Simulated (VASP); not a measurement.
## Aluminum: structure and properties in VASP

How well does PBEsol reproduce what experiment finds for Aluminum? The cell is relaxed first, and properties follow on it. The steps: full relaxation (PBEsol), second relaxation, density, ELF and potential (PBEsol), band structure (PBEsol), total and projected DOS (PBEsol), core-level energies (PBEsol), optical spectrum (PBEsol), volume scan with PBEsol, fit for PBEsol and bands along the symmetry lines (PBEsol), changed input. The start is a cell from a database of measured crystal structures.

Method: PBEsol; plane waves and PAW (Al), in VASP 6.6.1.

**Measured values to reproduce.**

“The interpretation of polycrystalline coherent inelastic neutron scattering from aluminium” (2013, pmc:3831299) quotes from earlier work for Al, face-centred cubic (bulk crystal): lattice constant a (cubic lattice constant) 4.0495 Å [literature comparison value; measurement temperature not stated]; bulk modulus 76.9 GPa [literature comparison value; Voigt average; temperature not stated].

Most raw output is cut from this account.

## 1. The structure

Before any relaxation, the start is as follows. The structure is cubic, space group Fm-3m (No. 225). The conventional cell has a = 4.050 Å, b = 4.050 Å, c = 4.050 Å, α = 90.00°, β = 90.00°, γ = 90.00°. Al has 12 Al at 2.86 Å nearest.

## 2. Full relaxation (PBEsol)

The start need not lie at this functional's minimum. ISIF = 3 frees volume, shape and positions, and EDIFFG sets the threshold on forces and stress at which the search stops. PBEsol restores the gradient expansion of exchange and is tuned for the cells of solids.

INCAR reads:

```
SYSTEM = Al
PREC = Accurate
ENCUT = 400
EDIFF = 1E-06
NELM = 100
ISMEAR = 1
SIGMA = 0.2
LREAL = .FALSE.
ALGO = Normal
GGA = PS
NBANDS = 7
LORBIT = 11
LWAVE = .FALSE.
LCHARG = .FALSE.
KPAR = 2
IBRION = 2
NSW = 60
ISIF = 3
EDIFFG = -0.01
```

POSCAR reads:

```
Al
1.0
    0.0000000000      2.0248050000      2.0248050000
    2.0248050000      0.0000000000      2.0248050000
    2.0248050000      2.0248050000      0.0000000000
Al
1
Direct
    0.0000000000      0.0000000000      0.0000000000
```

KPOINTS reads:

```
Automatic mesh
0
Gamma
9 9 9
0 0 0
```

Potentials, in the order of the species: Al (PBE family, release 64).

Run with:

```bash
mpirun -np 2 vasp_std
```

Run time: 3.4 s. Hardware: 2 MPI ranks of Intel Xeon Platinum 8259CL at 2.50GHz (Skylake/Cascade Lake), shared host; peak memory 0.22 GiB.

This run has no spin polarisation. Its electron count is odd, so without a moment it is a metal by construction. The k-mesh is coarse for a metal. The PAW data sets were made with PBE, which is usual practice but a small mismatch for other functionals. The run keeps the 48 symmetry operations of its start, so it cannot find a distortion of lower symmetry.

The steps of the relaxation:

```
step  energy less that of the first step (eV)  largest force (eV/Å)  pressure (GPa)  volume (Å³)
   1                                   0.0000                0.0000           -1.65        16.60
   2                                  -0.0018                0.0000            0.31        16.20
   3                                  -0.0018                0.0000            0.00        16.26
```

```
conventional cell, symmetrised  before  after  change
                         a (Å)   4.050  4.021  -0.7 %
                         b (Å)   4.050  4.021  -0.7 %
                         c (Å)   4.050  4.021  -0.7 %
              volume (Å³/atom)   16.60  16.26  -2.1 %
```

Final coordinates:

```
Al
1.0
     0.00000    2.01057    2.01057
     2.01057    0.00000    2.01057
     2.01057    2.01057    0.00000
Al
1
Cartesian
  0.0000 0.0000 0.0000
```

This step gave:

```yaml
electrons: 3
bands: 7
irreducible_k_points: 35
symmetry_operations: 48
free_energy_toten: -4.061 eV
energy_at_zero_smearing: -4.061 eV
fermi_energy: 8.069 eV
pressure: 0.003029 GPa
metallic: yes
scf_cycles_over_all_ionic_steps: 18
```

It ends with forces that vanish by symmetry and a pressure of 0.00 GPa. The volume lies -2.1 % from that of the database's start, which holds the thermal and zero-point expansion of its experiment.

## 3. Second relaxation

A relaxation keeps the plane waves of the cell it began with, so it is repeated from the new cell, on a basis made for it. The mesh changes with the cell too.

INCAR is that of step 2.

POSCAR reads:

```
Al
1.0
    0.0000000000      2.0105717420      2.0105717420
    2.0105717420      0.0000000000      2.0105717420
    2.0105717420      2.0105717420      0.0000000000
Al
1
Direct
    0.0000000000      0.0000000000      0.0000000000
```

KPOINTS reads:

```
Automatic mesh
0
Gamma
10 10 10
0 0 0
```

Run with:

```bash
mpirun -np 2 vasp_std
```

Run time: 3.2 s. Hardware: 2 MPI ranks; peak memory 0.22 GiB.

Relaxation path:

```
step  energy less that of the first step (eV)  largest force (eV/Å)  pressure (GPa)  volume (Å³)
   1                                   0.0000                0.0000           -0.50        16.26
   2                                  -0.0002                0.0000            0.05        16.14
```

```
conventional cell, symmetrised  before  after  change
                         a (Å)   4.021  4.011  -0.2 %
                         b (Å)   4.021  4.011  -0.2 %
                         c (Å)   4.021  4.011  -0.2 %
              volume (Å³/atom)   16.26  16.14  -0.7 %
```

The relaxed structure:

```xyz
1
Lattice="0.0000 2.0057 2.0057 2.0057 0.0000 2.0057 2.0057 2.0057 0.0000" Properties=species:S:1:pos:R:3 pbc="T T T"
Al    0.0000    0.0000    0.0000
```

This step gave:

```
irreducible k-points            : 47
free energy (TOTEN)             : -4.073 eV
energy at zero smearing         : -4.072 eV
Fermi energy                    : 8.309 eV
pressure                        : 0.05388 GPa
SCF cycles over all ionic steps : 13
```

It ends with forces that vanish by symmetry and a pressure of 0.05 GPa.

## 4. Density, ELF and potential (PBEsol)

The relaxed cell gets a fresh self-consistent run, on a basis set for its own volume, to fix the density and to check the remaining stress.

Edit INCAR of step 3 so:

```diff
@@ -13,7 +13,5 @@
 LWAVE = .FALSE.
-LCHARG = .FALSE.
-KPAR = 2
-IBRION = 2
-NSW = 60
-ISIF = 3
-EDIFFG = -0.01
+LCHARG = .TRUE.
+ISIF = 2
+LELF = .TRUE.
+LVHAR = .TRUE.
```

POSCAR reads:

```
Al
1.0
    0.0000000000      2.0056823303      2.0056823303
    2.0056823303      0.0000000000      2.0056823303
    2.0056823303      2.0056823303      0.0000000000
Al
1
Direct
    0.0000000000      0.0000000000      0.0000000000
```

KPOINTS is that of step 3.

Run with:

```bash
mpirun -np 2 vasp_std
```

The job ended after 3.2 s (2 MPI ranks; peak memory 0.2 GiB; 3.9 s of CPU time).

This step gave:

```
SCF cycles : 9
bands      : 8
pressure   : 0.05366 GPa
```

Valence electrons inside each PAW sphere by angular momentum. Sphere charges, by row:

```
atom  s (e)  p (e)  d (e)  tot (e)
 Al1  0.427  0.348      0    0.775
```

ELF in the ac plane of the conventional cell at fractional y = 0.000, with atoms of Al within 0.2 Å of it. It is the smooth field of the valence electrons, not physical close to the nuclei.

Ten even steps from '_' (0.02) to '@' (0.61), each cell a mean:
```
__..++%%##++====++**%%##--__
::==%%@@%%##++++**##@@@@**--
**%%@@@@@@%%######%%@@@@@@##
%%%%@@@@@@@@%%##%%@@@@@@@@%%
****%%@@@@%%++==**%%@@%%##**
==++**%%%%==....::**%%##**++
--==**%%**::____..==####++==
==++**%%##--____..++%%##++==
++**##@@@@**--::==%%@@%%##++
####%%@@@@@@##**%%@@@@@@%%##
##%%@@@@@@@@%%%%%%@@@@@@@@%%
==**%%@@%%##******%%@@@@%%++
..::**%%##**++==++**%%%%==..
__..==####++==--==**%%**::__
```
Columns run along a (4.0 Å), rows up along c (4.0 Å), edges of the conventional cell, whose origin can differ from the input's. Atoms in or near the plane, at fractional coordinates: Al at (0.00, 0.00), Al at (0.50, 0.50).

Electrostatic potential energy in the ac plane of the conventional cell at fractional y = 0.000, with atoms of Al within 0.2 Å of it. With pseudopotentials it is smooth inside the atoms' cores, unlike the true potential.

Ten even steps from '_' (-93 eV) to '@' (2 eV), each cell a mean:
```
__::**%%@@@@@@@@@@@@@@%%==..
==++##@@@@@@@@@@@@@@@@%%##==
##%%@@@@@@@@@@@@@@@@@@@@%%%%
@@@@@@@@@@@@%%%%%%@@@@@@@@@@
@@@@@@@@@@##**++**%%@@@@@@@@
@@@@@@@@%%++::..--**%%@@@@@@
@@@@@@@@##==____..++%%@@@@@@
@@@@@@@@%%==..__::**%%@@@@@@
@@@@@@@@%%##====++##@@@@@@@@
@@@@@@@@@@%%%%##%%@@@@@@@@@@
%%%%@@@@@@@@@@@@@@@@@@@@@@%%
++**%%@@@@@@@@@@@@@@@@@@##**
..--**%%@@@@@@@@@@@@@@%%++::
__..++%%@@@@@@@@@@@@@@##==__
```
Columns run along a (4.0 Å; values clipped at the 3rd and 97th percentile), rows up along c (4.0 Å), edges of the conventional cell, whose origin can differ from the input's. Atoms in or near the plane, at fractional coordinates: Al at (0.00, 0.00), Al at (0.50, 0.50).

Valence density in the ac plane of the conventional cell at fractional y = 0.000, with atoms of Al within 0.2 Å of it. It is the smooth field of the valence electrons, not physical close to the nuclei.

Values in e/Å³, 14 rows by 14 columns, each cell a mean:
```
0.03 0.09 0.16 0.20 0.18 0.15 0.13 0.13 0.14 0.16 0.19 0.19 0.14 0.06
0.12 0.15 0.20 0.21 0.19 0.16 0.15 0.15 0.15 0.17 0.20 0.21 0.18 0.14
0.19 0.20 0.21 0.21 0.20 0.19 0.18 0.18 0.18 0.19 0.20 0.21 0.21 0.19
0.19 0.19 0.20 0.21 0.21 0.21 0.20 0.20 0.20 0.21 0.21 0.20 0.20 0.19
0.16 0.16 0.18 0.20 0.21 0.20 0.16 0.15 0.18 0.21 0.21 0.19 0.17 0.16
0.13 0.14 0.16 0.19 0.20 0.15 0.09 0.07 0.11 0.18 0.20 0.18 0.15 0.14
0.12 0.13 0.16 0.19 0.19 0.12 0.03 0.01 0.07 0.15 0.20 0.18 0.15 0.13
0.13 0.14 0.16 0.19 0.19 0.14 0.06 0.03 0.09 0.16 0.20 0.18 0.15 0.13
0.15 0.15 0.17 0.20 0.21 0.18 0.14 0.12 0.15 0.20 0.21 0.19 0.16 0.15
0.18 0.18 0.19 0.20 0.21 0.21 0.19 0.19 0.20 0.21 0.21 0.20 0.19 0.18
0.20 0.20 0.21 0.21 0.20 0.20 0.19 0.19 0.19 0.20 0.21 0.21 0.21 0.20
0.15 0.18 0.21 0.21 0.19 0.17 0.16 0.16 0.16 0.18 0.20 0.21 0.20 0.16
0.07 0.11 0.18 0.20 0.18 0.15 0.14 0.13 0.14 0.16 0.19 0.20 0.15 0.09
0.01 0.07 0.15 0.20 0.18 0.15 0.13 0.12 0.13 0.16 0.19 0.19 0.12 0.03
```
Columns run along a (4.0 Å), rows up along c (4.0 Å), edges of the conventional cell, whose origin can differ from the input's. Atoms in or near the plane, at fractional coordinates: Al at (0.00, 0.00), Al at (0.50, 0.50).

In this run the pressure is 0.05 GPa, small enough to go on.

## 5. Band structure (PBEsol)

Levels along the symmetry lines show where the bands peak and cross; KPOINTS_OPT computes them in the converged potential.

INCAR reads:

```
SYSTEM = Al
PREC = Accurate
ENCUT = 400
EDIFF = 1E-06
NELM = 100
ISMEAR = 1
SIGMA = 0.2
LREAL = .FALSE.
ALGO = Normal
GGA = PS
NBANDS = 12
LORBIT = 11
LWAVE = .FALSE.
LCHARG = .FALSE.
KPAR = 2
```

POSCAR is that of step 4.

KPOINTS is that of step 4.

KPOINTS_OPT reads:

```
Line mode
16
Line-mode
Reciprocal
  0.00000000   0.00000000   0.00000000 GAMMA
  0.50000000   0.00000000   0.50000000 X

  0.50000000   0.00000000   0.50000000 X
  0.50000000   0.25000000   0.75000000 W

  0.50000000   0.25000000   0.75000000 W
  0.37500000   0.37500000   0.75000000 K

  0.37500000   0.37500000   0.75000000 K
  0.00000000   0.00000000   0.00000000 GAMMA

  0.00000000   0.00000000   0.00000000 GAMMA
  0.50000000   0.50000000   0.50000000 L

  0.50000000   0.50000000   0.50000000 L
  0.62500000   0.25000000   0.62500000 U

  0.62500000   0.25000000   0.62500000 U
  0.50000000   0.25000000   0.75000000 W

  0.50000000   0.25000000   0.75000000 W
  0.50000000   0.50000000   0.50000000 L

  0.50000000   0.50000000   0.50000000 L
  0.37500000   0.37500000   0.75000000 K

  0.62500000   0.25000000   0.62500000 U
  0.50000000   0.00000000   0.50000000 X
```

Run with:

```bash
mpirun -np 2 vasp_std
```

Elapsed: 8 s, on 2 MPI ranks; peak memory 0.23 GiB.

Numbers from this step:

```
bands    : 12
pressure : 0.05426 GPa
```

The electronic bands at the labelled points (eV, zero at the Fermi level; # counts the bands kept):

```
          point      #1     #2     #3     #4     #5
              Γ  -11.41  12.60  12.60  12.60  14.25
0.53 of the way   -8.82   7.10   7.25   7.25   7.41
              X   -3.10  -1.74   5.13   5.56   5.56
0.47 of the way   -2.64  -1.26   1.85   3.44   9.77
              W   -1.00  -1.00  -0.01   1.11  15.88
0.53 of the way   -1.82  -1.32  -0.28   3.66  11.45
              K   -2.05  -1.53  -0.49   6.54   8.19
0.47 of the way   -8.50   2.97   4.52  11.21  13.26
              Γ  -11.41  12.60  12.60  12.60  14.25
0.47 of the way   -9.92   3.98  10.99  10.99  14.47
              L   -4.81  -4.53  11.41  11.41  11.51
0.47 of the way   -4.12  -3.81   5.34   8.43  10.28
              U   -2.05  -1.53  -0.49   6.54   8.19
0.53 of the way   -1.75  -1.25  -0.22   3.20  12.03
              W   -1.00  -1.00  -0.01   1.11  15.88
0.53 of the way   -3.89  -3.57   5.30   5.86  13.25
              L   -4.81  -4.53  11.41  11.41  11.51
0.47 of the way   -4.12  -3.81   5.34   8.43  10.28
              K   -2.05  -1.53  -0.49   6.54   8.19
      jump to U   -2.05  -1.53  -0.49   6.54   8.19
0.53 of the way   -2.87  -1.50   2.20   5.78   7.08
              X   -3.10  -1.74   5.13   5.56   5.56
```

There is no gap at this level.

Of the bands kept, 2 cross the Fermi level on this path.

## 6. Total and projected DOS (PBEsol)

Here the states are counted by energy and projected on the atoms. The mesh is finer than in the run before.

Edit INCAR of step 5 so:

```diff
@@ -5,3 +5,3 @@
 NELM = 100
-ISMEAR = 1
+ISMEAR = -5
 SIGMA = 0.2
@@ -15 +15,2 @@
 KPAR = 2
+NEDOS = 2001
```

POSCAR is that of step 5.

KPOINTS reads:

```
Automatic mesh
0
Gamma
14 14 14
0 0 0
```

Run with:

```bash
mpirun -np 2 vasp_std
```

The job ended after 6.8 s (2 MPI ranks; peak memory 0.23 GiB).

With tetrahedra the forces and stress of a metal are not exact derivatives of the energy.

This step gave:

```yaml
scf_cycles: 10
irreducible_k_points: 104
free_energy_toten: -4.086 eV
fermi_energy: 8.214 eV
pressure: -0.2939 GPa
dos_at_the_fermi_level: 0.3539 states/eV/cell
```

The density of states has structure finer than the step of the table below, so its rows give means over 0.5 eV, whole bins alone (the curve runs from -12.0 to 7.93 eV). Peaks (eV: height): total -3.06: 0.392, -0.66: 0.425, 5.76: 0.627; Al p 5.76: 0.139; Al s -6.70: 0.0458, -2.99: 0.0419, 0.65: 0.045, 2.90: 0.0507.

States under -12.0 eV and over 7.9 eV are left out. The density of states by energy, zero at the Fermi level; means over each step; values in states/eV/cell:

```
energy (eV)    total     Al p    Al s
      -11.5  0.00127        0  3.4e-4
      -11.0   0.0553   4.5e-4  0.0147
      -10.5   0.0990  0.00178  0.0254
      -10.0    0.128  0.00353  0.0316
       -9.5    0.152  0.00569  0.0360
       -9.0    0.174  0.00809  0.0395
       -8.5    0.192   0.0108  0.0416
       -8.0    0.211   0.0137  0.0436
       -7.5    0.226   0.0168  0.0444
       -7.0    0.243   0.0201  0.0453
       -6.5    0.258   0.0238  0.0454
       -6.0    0.273   0.0279  0.0446
       -5.5    0.294   0.0335  0.0437
       -5.0    0.328   0.0418  0.0426
       -4.5    0.317   0.0438  0.0365
       -4.0    0.301   0.0430  0.0333
       -3.5    0.356   0.0518  0.0389
       -3.0    0.384   0.0574  0.0408
       -2.5    0.360   0.0551  0.0361
       -2.0    0.325   0.0478  0.0356
       -1.5    0.357   0.0555  0.0339
       -1.0    0.393   0.0586  0.0364
       -0.5    0.406   0.0616  0.0335
        0.0    0.364   0.0536  0.0336
        0.5    0.418   0.0579  0.0433
        1.0    0.410   0.0581  0.0396
        1.5    0.430   0.0619  0.0405
        2.0    0.437   0.0638  0.0420
        2.5    0.445   0.0655  0.0439
        3.0    0.458   0.0686  0.0478
        3.5    0.476   0.0740  0.0459
        4.0    0.481   0.0771  0.0450
        4.5    0.495   0.0838  0.0448
        5.0    0.542    0.102  0.0438
        5.5    0.578    0.120  0.0403
        6.0    0.583    0.126  0.0356
        6.5    0.550    0.119  0.0306
        7.0    0.529    0.114  0.0262
        7.5    0.520    0.109  0.0234
```

The finer mesh and the other smearing move the Fermi level by -0.10 eV from the 10×10×10 run, one measure of the sampling error in the zero of the bands above.

## 7. Core-level energies (PBEsol)

ICORELEVEL = 1 prints the core eigenvalues in the potential of the ground state.

INCAR reads:

```
SYSTEM = Al
PREC = Accurate
ENCUT = 400
EDIFF = 1E-06
NELM = 100
ISMEAR = 1
SIGMA = 0.2
LREAL = .FALSE.
ALGO = Normal
GGA = PS
NBANDS = 7
LORBIT = 11
LWAVE = .FALSE.
LCHARG = .FALSE.
KPAR = 2
ICORELEVEL = 1
```

POSCAR is that of step 6.

KPOINTS reads:

```
Automatic mesh
0
Gamma
10 10 10
0 0 0
```

Run with:

```bash
mpirun -np 2 vasp_std
```

It took 2.6 s on 2 MPI ranks; peak memory 0.21 GiB; 3.1 s of CPU time.

These are scalar-relativistic Kohn-Sham levels of the ground state, with no core hole, so they are not binding energies.

This step gave:

| Quantity | Value |
| --- | --- |
| SCF cycles | 9 |
| bands | 7 |
| irreducible k-points | 47 |
| free energy (TOTEN) | -4.073 eV |
| Fermi energy | 8.309 eV |
| pressure | 0.05381 GPa |

Kohn-Sham core levels. Core levels, by row:

```
atom  shell  level below the Fermi level (eV)
 Al1     1s                              1506
 Al1     2s                             103.5
 Al1     2p                             64.94
```

## 8. Optical spectrum (PBEsol)

LOPTICS sums transitions from filled to empty bands. The mesh is finer than in the run before. NBANDS is raised for it.

Edit INCAR of step 7 so:

```diff
@@ -10,3 +10,3 @@
 GGA = PS
-NBANDS = 7
+NBANDS = 9
 LORBIT = 11
@@ -15,2 +15,4 @@
 KPAR = 2
-ICORELEVEL = 1
+LOPTICS = .TRUE.
+NEDOS = 1500
+CSHIFT = 0.1
```

POSCAR is that of step 7.

KPOINTS reads:

```
Automatic mesh
0
Gamma
14 14 14
0 0 0
```

Run with:

```bash
mpirun -np 2 vasp_std
```

Run time: 5.2 s. Hardware: 2 MPI ranks; peak memory 0.24 GiB; 8 s of CPU time.

These are independent-particle spectra without excitons or local fields, and fine structure depends on the mesh and on CSHIFT. The intraband (Drude) part is not in this spectrum.

Numbers from this step:

- bands: 9
- irreducible k-points: 104
- free energy (TOTEN): -4.084 eV
- energy at zero smearing: -4.084 eV
- Fermi energy: 8.146 eV
- pressure: -0.003364 GPa

The imaginary dielectric function, xx has structure finer than the step of the table below, so its rows give means over 1 eV, whole bins alone (the curve runs from 0 to 25.0 eV). Peaks (eV: height): 0.6: 176, 1.5: 68.0.

Imaginary dielectric function, xx against photon energy; means over each step:

```
photon energy (eV)  imaginary dielectric function, xx
                 1                               70.3
                 2                               20.5
                 3                               9.79
                 4                              0.970
                 5                               1.83
                 6                              0.323
                 7                              0.309
                 8                              0.306
                 9                             0.0971
                10                              0.162
                11                             0.0656
                12                             0.0662
                13                             0.0525
                14                             0.0305
                15                             0.0555
                16                             0.0230
                17                             0.0303
                18                             0.0180
                19                             0.0253
                20                             0.0220
                21                             0.0135
```

The real dielectric function, xx by photon energy:

```
photon energy (eV)  real dielectric function, xx
                 0                           155
                 1                         -19.3
                 2                         -23.0
                 3                         -11.9
                 4                         -5.94
                 5                         -1.20
                 6                         -2.23
                 7                        -0.949
                 8                        -0.858
                 9                        -0.292
                10                       -0.0757
                11                         0.106
                12                         0.309
                13                         0.360
                14                         0.467
                15                         0.507
                16                         0.584
                17                         0.642
                18                         0.678
                19                         0.722
                20                         0.727
                21                         0.761
                22                         0.780
                23                         0.799
                24                         0.815
```

(Continued in part 2 of 2.)

[Lines on the potential files, build, host, timing and source positions are cut from VASP's logs without a mark.]

[Logs are printed without paths, hosts, clocks, repeated set-up lines and the standing remarks that a program may print on its own settings, such as how far it seeks lower states.]

[Hosts, paths, dates, database ids (printed as entryN), source tags and the programs' standing remarks are cut or masked in the printed files.]

[A measured line is paired with the nearest computed mode of its activity, which favours agreement.]

[In band tables of VASP the shares of atoms and orbitals are scaled to a sum of 1 inside the atoms' spheres.]
